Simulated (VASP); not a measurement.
**IrPt3: single point with PBEsol**

The system is IrPt3.

```xyz
4
Lattice="4.0032 0.0000 0.0000 0.0000 4.0032 0.0000 0.0000 0.0000 4.0032" Properties=species:S:1:pos:R:3 pbc="T T T"
Pt    2.0016    2.0016    0.0000
Pt    2.0016    0.0000    2.0016
Pt    0.0000    2.0016    2.0016
Ir    0.0000    0.0000    0.0000
```

This cell differs from its parent crystal: volume scaled by 1.04.

- Program: VASP 6.6.1
- Task: single point
- Functional: PBEsol
- Potentials or basis: VASP PAW PBE potentials, release 64 (Pt, Ir)
- Cutoff: 520 eV
- k mesh: 7 × 7 × 7
- Occupations: fermi-dirac, width 0.05 eV
- Spin: no spin polarisation
- Dipole correction: no
- Further INCAR settings: ALGO = Normal; EDIFF = 1e-07; NBANDS = 28

```
Pressure : -20.5 GPa
```

Levels at points of the mesh, in eV from the Fermi level:
| k point | band 16 | band 17 | band 18 | band 19 | band 20 | band 21 | band 22 | band 23 |
| --- | --- | --- | --- | --- | --- | --- | --- | --- |
| (0.00, 0.00, 0.00) | 0.28 | 0.36 | 0.36 | 0.93 | 0.93 | 0.93 | 1.77 | 1.77 |

Run time: 18 s on 1 thread of Intel(R) Xeon(R) 6975P-C (Granite Rapids) (shared host), peak memory 0.18 GiB.

Caveat: the PAW data sets were made with another functional, which shifts forces and pressure a little; spin-orbit coupling is left out, which moves the levels of the heavy elements.
